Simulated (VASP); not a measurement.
# RbFeF4 (P4/mmm) in VASP: single point with PBEsol

Aim: the single point of RbFeF4 with PBEsol.

Program: VASP 6.6.1. These are calculated values, not measurements. Logs are shortened: lines on timing, memory, paths and dates and some standing lists are left out, and cuts for length are marked.

### Step 1. The cell of the first run

Symmetry: P4/mmm, No. 123, tetragonal system. Conventional cell: a = 3.894 Å, b = 3.894 Å, c = 6.378 Å, α = 90.00°, β = 90.00°, γ = 90.00°. F (site symmetry 4mm) has 1 Fe at 1.89 Å within 2.5 Å. Within 2.6 Å of F (site symmetry mmm) lie 2 Fe at 1.95 Å. Within 2.5 Å of Fe (site symmetry 4/mmm) lie 6 F at 1.89 to 1.95 Å. Within 4.0 Å of Rb (site symmetry 4/mmm) lie 16 F at 3.05 to 3.74 Å and 4 Rb at 3.89 Å.

### Step 2. Single point, PBEsol, collinear spin, ferromagnetic start

The input, INCAR:

```
SYSTEM = RbFeF4
PREC = Accurate
ENCUT = 520
EDIFF = 1E-6
ISMEAR = 0
SIGMA = 0.05
LREAL = .FALSE.
LASPH = .TRUE.
NELM = 150
ALGO = Normal
ISIF = 2
LWAVE = .FALSE.
LCHARG = .TRUE.
ISPIN = 2
MAGMOM = 0 0 0 0 5 0
LORBIT = 11
LMAXMIX = 4
GGA = PS
LELF = .TRUE.
LVHAR = .TRUE.
NBANDS = 36
```

The input, KPOINTS:

```
regular mesh
0
G
  5 5 3
  0 0 0
```

The input, POSCAR:

```
RbFeF4
1.0
    3.8940645700      0.0000000000      0.0000000000
    0.0000000000      3.8940645700      0.0000000000
    0.0000000000      0.0000000000      6.3780839900
F Fe Rb
4 1 1
Direct
    0.5000000000      0.5000000000      0.7959481200
    0.5000000000      0.5000000000      0.2040518800
    0.5000000000      0.0000000000      0.5000000000
    0.0000000000      0.5000000000      0.5000000000
    0.5000000000      0.5000000000      0.5000000000
    0.0000000000      0.0000000000      0.0000000000
```

Potentials or basis: VASP PAW PBE potentials, release 64 (F, Fe, Rb_sv).

Started as:

```
> cat potpaw_PBE.64/F/POTCAR potpaw_PBE.64/Fe/POTCAR potpaw_PBE.64/Rb_sv/POTCAR > POTCAR
> mpirun -np 1 vasp_std > vasp.out
```

OUTCAR:

```text
SYSTEM = RbFeF4
   PREC = Accurate
   ENCUT = 520
   EDIFF = 1E-6
   ISMEAR = 0
   LREAL = .FALSE.
   LASPH = .TRUE.
   NELM = 150
   ISIF = 2
   ISPIN = 2
   LORBIT = 11
   GGA = PS

 ion  position               nearest neighbor table
   1  0.500  0.500  0.796-   5 1.89   6 3.05   6 3.05   6 3.05   6 3.05
   2  0.500  0.500  0.204-   5 1.89   6 3.05   6 3.05   6 3.05   6 3.05
   3  0.500  0.000  0.500-   5 1.95   5 1.95   6 3.74   6 3.74   6 3.74   6 3.74
   4  0.000  0.500  0.500-   5 1.95   5 1.95   6 3.74   6 3.74   6 3.74   6 3.74
   5  0.500  0.500  0.500-   1 1.89   2 1.89   3 1.95   4 1.95   3 1.95   4 1.95   6 4.21   6 4.21
                             6 4.21   6 4.21   6 4.21   6 4.21   6 4.21   6 4.21
   6  0.000  0.000  0.000-   1 3.05   2 3.05   1 3.05   2 3.05   1 3.05   2 3.05   1 3.05   2 3.05
                             4 3.74   4 3.74   3 3.74   4 3.74   3 3.74   3 3.74   3 3.74   4 3.74

  LATTYP: Found a simple tetragonal cell.
 ALAT       =     3.8940645700
 C/A-ratio  =     1.6378988780

  Lattice vectors:

 A1 = (   3.8940645700,   0.0000000000,   0.0000000000)
 A2 = (   0.0000000000,   3.8940645700,   0.0000000000)
 A3 = (   0.0000000000,   0.0000000000,   6.3780839900)

Analysis of symmetry for initial positions (statically):
=====================================================================
 Subroutine PRICEL returns:
 Original cell was already a primitive cell.

 Routine SETGRP: Setting up the symmetry group for a
 simple tetragonal supercell.

 Subroutine GETGRP returns: Found 16 space group operations
 (whereof 16 operations were pure point group operations)
 out of a pool of 16 trial point group operations.

The static configuration has the point symmetry D_4h.

Analysis of symmetry for dynamics (positions and initial velocities):
=====================================================================
 Subroutine PRICEL returns:
 Original cell was already a primitive cell.

 Routine SETGRP: Setting up the symmetry group for a
 simple tetragonal supercell.

 Subroutine GETGRP returns: Found 16 space group operations
 (whereof 16 operations were pure point group operations)
 out of a pool of 16 trial point group operations.

The dynamic configuration has the point symmetry D_4h.

Analysis of structural, dynamic, and magnetic symmetry:
=====================================================================
 Subroutine PRICEL returns:
 Original cell was already a primitive cell.

 Routine SETGRP: Setting up the symmetry group for a
 simple tetragonal supercell.

 Subroutine GETGRP returns: Found 16 space group operations
 (whereof 16 operations were pure point group operations)
 out of a pool of 16 trial point group operations.

The overall configuration has the point symmetry D_4h.

 Subroutine INISYM returns: Found 16 space group operations
 (whereof 16 operations are pure point group operations),
 and found     1 'primitive' translations

----------------------------------------------------------------------------------------

                                     Primitive cell

  volume of cell :      96.7156

  direct lattice vectors                    reciprocal lattice vectors
     3.894064570  0.000000000  0.000000000     0.256801083  0.000000000  0.000000000
     0.000000000  3.894064570  0.000000000     0.000000000  0.256801083  0.000000000
     0.000000000  0.000000000  6.378083990     0.000000000  0.000000000  0.156786897

  length of vectors
     3.894064570  3.894064570  6.378083990     0.256801083  0.256801083  0.156786897

  position of ions in fractional coordinates (direct lattice)
     0.500000000  0.500000000  0.795948120
     0.500000000  0.500000000  0.204051880
     0.500000000  0.000000000  0.500000000
     0.000000000  0.500000000  0.500000000
     0.500000000  0.500000000  0.500000000
     0.000000000  0.000000000  0.000000000

  ion indices of the primitive-cell ions
   primitive index   ion index
                 1           1
                 2           2
                 3           3
                 4           4
[... 38 lines left out ...]
  0.200000  0.000000  0.333333      8.000000
  0.400000  0.000000  0.333333      8.000000
  0.200000  0.200000  0.333333      8.000000
  0.400000  0.200000  0.333333     16.000000
  0.400000  0.400000  0.333333      8.000000
   k-points           NKPTS =     12   k-points in BZ     NKDIM =     12   number of bands    NBANDS=     36
   number of dos      NEDOS =    301   number of ions     NIONS =      6
   total plane-waves  NPLWV =  43200
   dimension x,y,z NGX =    30 NGY =   30 NGZ =   48
   dimension x,y,z NGXF=    60 NGYF=   60 NGZF=   96
   ions per type =               4   1   1
   NGX,Y,Z   is equivalent  to a cutoff of  12.81, 12.81, 12.51 a.u.
   NGXF,Y,Z  is equivalent  to a cutoff of  25.62, 25.62, 25.02 a.u.
 SYSTEM =  RbFeF4
   PREC   = accura    normal or accurate (medium, high low for compatibility)
   ISTART =      0    job   : 0-new  1-cont  2-samecut
   ICHARG =      2    charge: 1-file 2-atom 10-const
   ISPIN  =      2    spin polarized calculation?
   LNONCOLLINEAR =      F non collinear calculations
   LSORBIT =      F    spin-orbit coupling
   LASPH  =      T    aspherical Exc in radial PAW
   ENCUT  =  520.0 eV  38.22 Ry    6.18 a.u.   7.24  7.24 11.86*2*pi/ulx,y,z
   NELM   =    150;   NELMIN=  2; NELMDL= -5     # of ELM steps
   EDIFF  = 0.1E-05   stopping-criterion for ELM
   LREAL  =      F    real-space projection
   EDIFFG = 0.1E-04   stopping-criterion for IOM
   NSW    =      0    number of steps for IOM
   IBRION =     -1    ionic relax: 0-MD 1-quasi-New 2-CG
   NFREE  =      0    steps in history (QN), initial steepest desc. (CG)
   ISIF   =      2    stress and relaxation
   ISYM   =      2    0-nonsym 1-usesym 2-fastsym
   POTIM  = 0.5000    time-step for ionic-motion
   TEBEG  =    0.0;   TEEND  =   0.0 temperature during run
   PSTRESS=    0.0 pullay stress
   NELECT =      45.0000    total number of electrons
   NUPDOWN=      -1.0000    fix difference up-down
   EMIN   =  10.00;   EMAX   =-10.00  energy-range for DOS
   EFERMI =   0.00;   METHOD = LEGACY
   ISMEAR =     0;   SIGMA  =   0.05  broadening in eV -4-tet -1-fermi 0-gaus
   EFERMI_NEDOS =   21; number of points for ismear=-14 and -15
   IALGO  =     38    algorithm
   IMIX   =      4    mixing-type and parameters
     AMIX     =   0.40;   BMIX     =  1.00
     AMIX_MAG =   1.60;   BMIX_MAG =  1.00
  volume/ion in A,a.u.               =      16.12       108.78
  Fermi-wavevector in a.u.,A,eV,Ry     =   1.268567  2.397244 21.895350  1.609263
  Thomas-Fermi vector in A             =   2.401655
   LORBIT       =     11    0 simple, 1 ext, 2 COOP (PROOUT), +10 PAW based schemes
   GGA     = PS    functional components
   LHFCALC =     F    Hartree Fock is set to
   AEXX    =    0.0000 exact exchange contribution
   IVDW    =     0    specifies the selected vdW correction
   LEPSILON=     F    determine dielectric tensor
   LRPA    =     F    only Hartree local field effects (RPA)
 spin polarized calculation
 Gauss-broadening in eV      SIGMA  =   0.05
  energy-cutoff  :      520.00
  volume of cell :       96.72
 maximum number of plane-waves:      2620
 NGX is ok and might be reduce to    30
   NGX = 15   NGY = 15   NGZ = 23

 number of electron      45.0000002 magnetization       4.9345045

 Free energy of the ion-electron system (eV)
  ---------------------------------------------------
  ext. energy  EPLUGINS =         0.00000000
  ---------------------------------------------------
  free energy    TOTEN  =       -31.92050948 eV

  energy without entropy =      -31.91818037  energy(sigma->0) =      -31.91934492

 E-fermi :  -0.2858     XC(G=0):  -9.0046

 val. band max:       -0.3156341055   @ k =   0.4000   0.4000   0.3333
 cond. band min:      -0.0243543705   @ k =   0.2000   0.0000   0.0000
 fundamental gap:      0.2912797349
 Fermi energy:        -0.2858436863

 spin component 1

 k-point     1 :       0.0000    0.0000    0.0000
  band No.  band energies     occupation
      1     -25.3957      1.00000
      2     -23.4817      1.00000
      3     -22.9279      1.00000
      4     -22.2398      1.00000
      5     -22.0373      1.00000
      6      -9.4808      1.00000
[... 433 lines left out ...]
     33      11.0722      0.00000
     34      11.5274      0.00000
 Fermi energy:        -0.2858436863

 spin component 2

 k-point     1 :       0.0000    0.0000    0.0000
  band No.  band energies     occupation
      1     -25.3918      1.00000
      2     -23.1212      1.00000
      3     -22.5489      1.00000
      4     -21.9311      1.00000
      5     -21.7436      1.00000
      6      -9.4778      1.00000
[... 433 lines left out ...]
     33      11.8166      0.00000
     34      11.9885      0.00000
 [bands above 34 left out]

------------------------ aborting loop because EDIFF is reached ----------------------------------------

  FORCE on cell =-STRESS in cart. coord.  units (eV):
  Direction    XX          YY          ZZ          XY          YZ          ZX
  --------------------------------------------------------------------------------------
  -------------------------------------------------------------------------------------
  Total        0.2408499      0.2408499      0.1547331      0.0000000     -0.0000000     -0.0000000
  in kB        3.9898860      3.9898860      2.5632873      0.0000000     -0.0000000     -0.0000000
  external PRESSURE =       3.5143531 kB  Pullay stress =       0.0000000 kB

 VOLUME and BASIS-vectors are now :
 -----------------------------------------------------------------------------
  energy-cutoff  :      520.00
  volume of cell :       96.72
      direct lattice vectors                 reciprocal lattice vectors
     3.894064570  0.000000000  0.000000000     0.256801083  0.000000000  0.000000000
     0.000000000  3.894064570  0.000000000     0.000000000  0.256801083  0.000000000
     0.000000000  0.000000000  6.378083990     0.000000000  0.000000000  0.156786897

 POSITION                                       TOTAL-FORCE (eV/Angst)
 -----------------------------------------------------------------------------------
      1.94703      1.94703      5.07662         0.000000      0.000000      0.020860
      1.94703      1.94703      1.30146        -0.000000      0.000000     -0.020860
      1.94703      0.00000      3.18904         0.000000     -0.000000      0.000000
      0.00000      1.94703      3.18904         0.000000     -0.000000      0.000000
      1.94703      1.94703      3.18904         0.000000     -0.000000      0.000000
      0.00000      0.00000      0.00000         0.000000     -0.000000      0.000000
 -----------------------------------------------------------------------------------
    total drift:                                0.000000      0.000000      0.000000

  FREE ENERGIE OF THE ION-ELECTRON SYSTEM (eV)
  ---------------------------------------------------
  free  energy   TOTEN  =       -31.9205094787 eV

  energy  without entropy=      -31.9181803677  energy(sigma->0) =      -31.91934492

 total charge

# of ion       s       p       d       tot
------------------------------------------
    1        1.736   4.327   0.000   6.063
    2        1.736   4.327   0.000   6.063
    3        1.734   4.355   0.000   6.089
    4        1.734   4.355   0.000   6.089
    5        0.355   0.547   5.824   6.726
    6        1.931   5.358   0.013   7.302
--------------------------------------------------
tot          9.228  23.268   5.837  38.333

 magnetization (x)

# of ion       s       p       d       tot
------------------------------------------
    1        0.003   0.143   0.000   0.146
    2        0.003   0.143   0.000   0.146
    3        0.009   0.166   0.000   0.175
    4        0.009   0.166   0.000   0.175
    5        0.021   0.025   4.103   4.150
    6        0.000   0.001   0.000   0.002
--------------------------------------------------
tot          0.047   0.644   4.104   4.794
```

Run time: 2 min. Hardware: 1 thread of AMD EPYC 7R43 (Zen 3), shared host; peak memory 0.23 GiB.

Results:

| Item | Value |
| --- | --- |
| Free energy | -31.9205 eV |
| Pressure | 0.4 GPa |
| Largest force | 0.021 eV/Å |
| Net moment | 4.93 μB per cell |
| Site moments | F +0.15, +0.17 (each value once); Fe +4.15; Rb +0.00 μB |
| Valence electrons inside the program's atomic spheres | F 6.06, 6.09 (each value once); Fe 6.73; Rb 7.30 |

Forces on the atoms (eV/Å):
```
F    0.000  0.000  0.021
F    0.000  0.000 -0.021
F    0.000  0.000  0.000
F    0.000  0.000  0.000
Fe   0.000  0.000  0.000
Rb   0.000  0.000  0.000
```

Caveat: the PAW data sets were made with another functional, which shifts forces and pressure a little; a cell with one magnetic atom can't hold antiferromagnetic order, which such compounds often take; semilocal functionals often make such compounds metallic where correlation or magnetic order opens a gap, which also shifts bond lengths.
